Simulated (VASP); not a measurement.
# CuI (Marshite) (F-43m) in VASP: a series of runs

One crystal, CuI (Marshite), is run at these levels: PBEsol; tasks: single point, relaxation of cell and atoms.

Program: VASP 6.6.1. These are calculated values, not measurements. Logs are shortened: lines on timing, memory, paths and dates and some standing lists are left out, and cuts for length are marked.

## Step 1: The cell of the first run

It takes space group F-43m (No. 216, cubic). Conventional cell: a = 5.940 Å, b = 5.940 Å, c = 5.940 Å, α = 90.00°, β = 90.00°, γ = 90.00°. Cu (site symmetry -43m) has 4 I at 2.57 Å as nearest neighbours. I (site symmetry -43m) has 4 Cu at 2.57 Å as nearest neighbours.

## Step 2: Single point, PBEsol (relaxed: geo1-cell-pbesol)

The input, INCAR:

```
PREC = Accurate
ENCUT = 520
EDIFF = 1E-6
ISMEAR = 0
SIGMA = 0.02
LREAL = False
LASPH = True
NELM = 100
ALGO = Normal
ISIF = 2
LWAVE = False
LCHARG = True
GGA = PS
LELF = True
LVHAR = True
NBANDS = 16
```

The input, KPOINTS:

```
Automatic mesh
0
Gamma
  6 6 6
```

The input, POSCAR:

```
CuI
1.0
    0.0000000000      2.9700629688      2.9700629688
    2.9700629688      0.0000000000      2.9700629688
    2.9700629688      2.9700629688      0.0000000000
Cu I
1 1
Direct
    0.2500000000      0.2500000000      0.2500000000
    0.0000000000      0.0000000000      0.0000000000
```

Potentials or basis: VASP PAW PBE potentials, release 64 (Cu, I).

Started as:

```console
cat potpaw_PBE.64/Cu/POTCAR potpaw_PBE.64/I/POTCAR > POTCAR
mpirun -np 1 vasp_std > vasp.out
```

OUTCAR:

```text
PREC = Accurate
   ENCUT = 520
   EDIFF = 1E-6
   ISMEAR = 0
   LREAL = False
   LASPH = True
   NELM = 100
   ISIF = 2
   GGA = PS

 ion  position               nearest neighbor table
   1  0.250  0.250  0.250-   2 2.57   2 2.57   2 2.57   2 2.57
   2  0.000  0.000  0.000-   1 2.57   1 2.57   1 2.57   1 2.57

  LATTYP: Found a face centered cubic cell.
 ALAT       =     5.9401259376

  Lattice vectors:

 A1 = (   0.0000000000,   2.9700629688,   2.9700629688)
 A2 = (   2.9700629688,   0.0000000000,   2.9700629688)
 A3 = (   2.9700629688,   2.9700629688,   0.0000000000)

Analysis of symmetry for initial positions (statically):
=====================================================================
 Subroutine PRICEL returns:
 Original cell was already a primitive cell.

 Routine SETGRP: Setting up the symmetry group for a
 face centered cubic supercell.

 Subroutine GETGRP returns: Found 24 space group operations
 (whereof 24 operations were pure point group operations)
 out of a pool of 48 trial point group operations.

The static configuration has the point symmetry T_d .

Analysis of symmetry for dynamics (positions and initial velocities):
=====================================================================
 Subroutine PRICEL returns:
 Original cell was already a primitive cell.

 Routine SETGRP: Setting up the symmetry group for a
 face centered cubic supercell.

 Subroutine GETGRP returns: Found 24 space group operations
 (whereof 24 operations were pure point group operations)
 out of a pool of 48 trial point group operations.

The dynamic configuration has the point symmetry T_d .

 Subroutine INISYM returns: Found 24 space group operations
 (whereof 24 operations are pure point group operations),
 and found     1 'primitive' translations

----------------------------------------------------------------------------------------

                                     Primitive cell

  volume of cell :      52.3995

  direct lattice vectors                    reciprocal lattice vectors
     0.000000000  2.970062969  2.970062969    -0.168346599  0.168346599  0.168346599
     2.970062969  0.000000000  2.970062969     0.168346599 -0.168346599  0.168346599
     2.970062969  2.970062969  0.000000000     0.168346599  0.168346599 -0.168346599

  length of vectors
     4.200303332  4.200303332  4.200303332     0.291584863  0.291584863  0.291584863

  position of ions in fractional coordinates (direct lattice)
     0.250000000  0.250000000  0.250000000
     0.000000000  0.000000000  0.000000000

  ion indices of the primitive-cell ions
   primitive index   ion index
                 1           1
                 2           2

----------------------------------------------------------------------------------------

 KPOINTS: Automatic mesh

Automatic generation of k-mesh.
 Grid dimensions read from file:
 generate k-points for:    6    6    6

 Generating k-lattice:

  Cartesian coordinates                     Fractional coordinates (reciprocal lattice)
    -0.028057767  0.028057767  0.028057767     0.166666667  0.000000000  0.000000000
     0.028057767 -0.028057767  0.028057767     0.000000000  0.166666667  0.000000000
     0.028057767  0.028057767 -0.028057767     0.000000000  0.000000000  0.166666667

  Length of vectors
     0.048597477  0.048597477  0.048597477

  Shift w.r.t. Gamma in fractional coordinates (k-lattice)
     0.000000000  0.000000000  0.000000000

 Subroutine IBZKPT returns following result:
 ===========================================

 Found     16 irreducible k-points:

 Following reciprocal coordinates:
            Coordinates               Weight
  0.000000  0.000000  0.000000      1.000000
  0.166667  0.000000  0.000000      8.000000
  0.333333  0.000000  0.000000      8.000000
  0.500000  0.000000  0.000000      4.000000
  0.166667  0.166667  0.000000      6.000000
  0.333333  0.166667  0.000000     24.000000
[... 8 lines left out ...]
 -0.333333  0.333333  0.166667     24.000000
 -0.333333  0.500000  0.166667     12.000000
   k-points           NKPTS =     16   k-points in BZ     NKDIM =     16   number of bands    NBANDS=     16
   number of dos      NEDOS =    301   number of ions     NIONS =      2
   total plane-waves  NPLWV =  32768
   dimension x,y,z NGX =    32 NGY =   32 NGZ =   32
   dimension x,y,z NGXF=    64 NGYF=   64 NGZF=   64
   ions per type =               1   1
   NGX,Y,Z   is equivalent  to a cutoff of  12.67, 12.67, 12.67 a.u.
   NGXF,Y,Z  is equivalent  to a cutoff of  25.33, 25.33, 25.33 a.u.
 SYSTEM =  unknown system
   PREC   = accura    normal or accurate (medium, high low for compatibility)
   ISTART =      0    job   : 0-new  1-cont  2-samecut
   ICHARG =      2    charge: 1-file 2-atom 10-const
   ISPIN  =      1    spin polarized calculation?
   LNONCOLLINEAR =      F non collinear calculations
   LSORBIT =      F    spin-orbit coupling
   LASPH  =      T    aspherical Exc in radial PAW
   ENCUT  =  520.0 eV  38.22 Ry    6.18 a.u.   7.81  7.81  7.81*2*pi/ulx,y,z
   NELM   =    100;   NELMIN=  2; NELMDL= -5     # of ELM steps
   EDIFF  = 0.1E-05   stopping-criterion for ELM
   LREAL  =      F    real-space projection
   EDIFFG = 0.1E-04   stopping-criterion for IOM
   NSW    =      0    number of steps for IOM
   IBRION =     -1    ionic relax: 0-MD 1-quasi-New 2-CG
   NFREE  =      0    steps in history (QN), initial steepest desc. (CG)
   ISIF   =      2    stress and relaxation
   ISYM   =      2    0-nonsym 1-usesym 2-fastsym
   POTIM  = 0.5000    time-step for ionic-motion
   TEBEG  =    0.0;   TEEND  =   0.0 temperature during run
   PSTRESS=    0.0 pullay stress
   NELECT =      18.0000    total number of electrons
   NUPDOWN=      -1.0000    fix difference up-down
   EMIN   =  10.00;   EMAX   =-10.00  energy-range for DOS
   EFERMI =   0.00;   METHOD = LEGACY
   ISMEAR =     0;   SIGMA  =   0.02  broadening in eV -4-tet -1-fermi 0-gaus
   EFERMI_NEDOS =   21; number of points for ismear=-14 and -15
   IALGO  =     38    algorithm
   IMIX   =      4    mixing-type and parameters
     AMIX     =   0.40;   BMIX     =  1.00
     AMIX_MAG =   1.60;   BMIX_MAG =  1.00
  volume/ion in A,a.u.               =      26.20       176.80
  Fermi-wavevector in a.u.,A,eV,Ry     =   1.146542  2.166650 17.885658  1.314559
  Thomas-Fermi vector in A             =   2.283226
   LORBIT       =      0    0 simple, 1 ext, 2 COOP (PROOUT), +10 PAW based schemes
   GGA     = PS    functional components
   LHFCALC =     F    Hartree Fock is set to
   AEXX    =    0.0000 exact exchange contribution
   IVDW    =     0    specifies the selected vdW correction
   LEPSILON=     F    determine dielectric tensor
   LRPA    =     F    only Hartree local field effects (RPA)
 non-spin polarized calculation
 Gauss-broadening in eV      SIGMA  =   0.02
  energy-cutoff  :      520.00
  volume of cell :       52.40
 maximum number of plane-waves:      1420
   NGX = 15   NGY = 15   NGZ = 15

 number of electron      17.9999993 magnetization

 Free energy of the ion-electron system (eV)
  ---------------------------------------------------
  ext. energy  EPLUGINS =         0.00000000
  ---------------------------------------------------
  free energy    TOTEN  =        -6.31764957 eV

  energy without entropy =       -6.31764957  energy(sigma->0) =       -6.31764957

 E-fermi :   5.1206     XC(G=0):  -9.4247

 val. band max:        4.9679175290   @ k =   0.0000   0.0000   0.0000
 cond. band min:       6.1633273465   @ k =   0.0000   0.0000   0.0000
 fundamental gap:      1.1954098175
 Fermi energy:         5.1206344498

 k-point     1 :       0.0000    0.0000    0.0000
  band No.  band energies     occupation
      1      -9.3956      2.00000
      2       1.0322      2.00000
      3       1.0322      2.00000
      4       1.0322      2.00000
      5       2.8234      2.00000
      6       2.8234      2.00000
[... 8 lines left out ...]
     15      14.6566      0.00000
     16      14.6566      0.00000

 k-point     2 :       0.1667    0.0000    0.0000
  band No.  band energies     occupation
      1      -9.2501      2.00000
      2       0.5155      2.00000
      3       1.0464      2.00000
      4       1.0464      2.00000
      5       2.8128      2.00000
      6       2.8128      2.00000
[... 8 lines left out ...]
     15      13.7053      0.00000
     16      14.0365      0.00000

 k-point     3 :       0.3333    0.0000    0.0000
  band No.  band energies     occupation
      1      -8.9268      2.00000
      2      -0.5186      2.00000
      3       1.0666      2.00000
      4       1.0666      2.00000
      5       2.8242      2.00000
      6       2.8242      2.00000
[... 8 lines left out ...]
     15      14.2331      0.00000
     16      14.2331      0.00000

 k-point     4 :       0.5000    0.0000    0.0000
  band No.  band energies     occupation
      1      -8.7443      2.00000
      2      -1.0304      2.00000
      3       1.0717      2.00000
      4       1.0717      2.00000
      5       2.8536      2.00000
      6       2.8536      2.00000
[... 8 lines left out ...]
     15      15.9960      0.00000
     16      15.9960      0.00000
[... 172 lines left out ...]
 k-point    14 :       0.5000    0.3333    0.1667
  band No.  band energies     occupation
      1      -8.7021      2.00000
      2      -0.5285      2.00000
      3       0.5382      2.00000
      4       1.0112      2.00000
      5       2.7513      2.00000
      6       2.8411      2.00000
[... 8 lines left out ...]
     15      16.0740      0.00000
     16      17.2917      0.00000

 k-point    15 :      -0.3333    0.3333    0.1667
  band No.  band energies     occupation
      1      -8.5769      2.00000
      2      -0.5792      2.00000
      3       0.2130      2.00000
      4       0.9733      2.00000
      5       2.7151      2.00000
      6       2.8222      2.00000
[... 8 lines left out ...]
     15      16.2425      0.00000
     16      17.0148      0.00000

 k-point    16 :      -0.3333    0.5000    0.1667
  band No.  band energies     occupation
      1      -8.5184      2.00000
      2      -0.6841      2.00000
      3       0.3721      2.00000
      4       0.8821      2.00000
      5       2.7542      2.00000
      6       2.7734      2.00000
[... 8 lines left out ...]
     15      16.7476      0.00000
     16      17.1993      0.00000

------------------------ aborting loop because EDIFF is reached ----------------------------------------

  FORCE on cell =-STRESS in cart. coord.  units (eV):
  Direction    XX          YY          ZZ          XY          YZ          ZX
  --------------------------------------------------------------------------------------
  -------------------------------------------------------------------------------------
  Total        0.1393198      0.1393198      0.1393198      0.0000000      0.0000000     -0.0000000
  in kB        4.2598701      4.2598701      4.2598701      0.0000000      0.0000000     -0.0000000
  external PRESSURE =       4.2598701 kB  Pullay stress =       0.0000000 kB

 VOLUME and BASIS-vectors are now :
 -----------------------------------------------------------------------------
  energy-cutoff  :      520.00
  volume of cell :       52.40
      direct lattice vectors                 reciprocal lattice vectors
     0.000000000  2.970062969  2.970062969    -0.168346599  0.168346599  0.168346599
     2.970062969  0.000000000  2.970062969     0.168346599 -0.168346599  0.168346599
     2.970062969  2.970062969  0.000000000     0.168346599  0.168346599 -0.168346599

 POSITION                                       TOTAL-FORCE (eV/Angst)
 -----------------------------------------------------------------------------------
      1.48503      1.48503      1.48503         0.000000     -0.000000     -0.000000
      0.00000      0.00000      0.00000        -0.000000      0.000000      0.000000
 -----------------------------------------------------------------------------------
    total drift:                                0.000000      0.000000      0.000000

  FREE ENERGIE OF THE ION-ELECTRON SYSTEM (eV)
  ---------------------------------------------------
  free  energy   TOTEN  =        -6.3176495719 eV

  energy  without entropy=       -6.3176495719  energy(sigma->0) =       -6.31764957
```

Run time: 11 s. Hardware: 1 thread of AMD EPYC 9R45 (Zen 5), shared host; peak memory 0.15 GiB.

Results:

| Property | Result |
| --- | --- |
| Free energy | -6.3176 eV |
| Pressure | 0.4 GPa |
| Band gap on the k mesh | 1.20 eV, direct |

Caveat: the PAW data sets were made with another functional, which shifts forces and pressure a little; spin-orbit coupling is left out, which moves the levels of the heavy elements.

## Step 3: Relaxation of cell and atoms, PBEsol (relaxed: geo1-cell-pbesol)

The input, INCAR:

```
ALGO = Normal
EDIFF = 1E-7
EDIFFG = -0.005
ENCUT = 600
GGA = PS
IBRION = 2
ISIF = 3
ISMEAR = 0
LASPH = True
LCHARG = False
LREAL = False
LWAVE = False
NELM = 80
NSW = 80
PREC = Accurate
SIGMA = 0.02
```

The input, KPOINTS:

```
k-points
0
Gamma
  6 6 6
```

The input, POSCAR:

```
CuI
1.0
    0.0000000000      3.0315000000      3.0315000000
    3.0315000000      0.0000000000      3.0315000000
    3.0315000000      3.0315000000      0.0000000000
Cu I
1 1
Direct
    0.2500000000      0.2500000000      0.2500000000
    0.0000000000      0.0000000000      0.0000000000
```

Potentials or basis: VASP PAW PBE potentials, release 64 (Cu, I).

Started as:

```console
cat potpaw_PBE.64/Cu/POTCAR potpaw_PBE.64/I/POTCAR > POTCAR
mpirun -np 1 vasp_std > vasp.out
```

Wall time 41 s (1 thread of AMD EPYC 9R45 (Zen 5), shared host); peak memory 0.18 GiB.

The run converged. Its results:

```yaml
Free_energy: -6.3182 eV
Relaxed_volume: 26.27 Å³/atom
Relaxed_cell: a = 4.204 Å, b = 4.204 Å, c = 4.204 Å, α = 60.00°, β = 60.00°, γ = 60.00°
Space_group_after_relaxing_to_0.05_Å: F-43m (No. 216)
Energy_gained_by_relaxing: 13.1 meV/atom
Ionic_steps: 3
Pressure_after_relaxing: 0.0 GPa
Band_gap_on_the_k_mesh: 1.19 eV, direct
```

The path:
```tsv
step	energy change (eV)	largest force (eV/Å)	pressure (GPa)	volume (Å³)
1	0.0000	0.0000	-2.47	55.72
2	-0.0260	0.0000	0.21	52.33
3	-0.0261	0.0000	-0.01	52.54
```

Final structure:
```yaml
crystal:
  lattice:
    - [0.00000, 2.97279, 2.97279]
    - [2.97279, 0.00000, 2.97279]
    - [2.97279, 2.97279, 0.00000]
  atoms:
    - { symbol: Cu, position: [0.25000, 0.25000, 0.25000] }
    - { symbol: I, position: [0.00000, 0.00000, 0.00000] }
```

Levels at points of the mesh, in eV from the valence-band top:
```
           k point  band 7  band 8  band 9  band 10  band 11  band 12
(0.00, 0.00, 0.00)    0.00    0.00    0.00     1.19     4.76     4.76
(0.50, 0.00, 0.00)   -2.05   -0.81   -0.81     2.13     5.31     5.31
(0.50, 0.50, 0.00)   -2.03   -1.73   -1.73     2.48     2.81     9.49
```

Caveat: the PAW data sets were made with another functional, which shifts forces and pressure a little; spin-orbit coupling is left out, which moves the levels of the heavy elements.
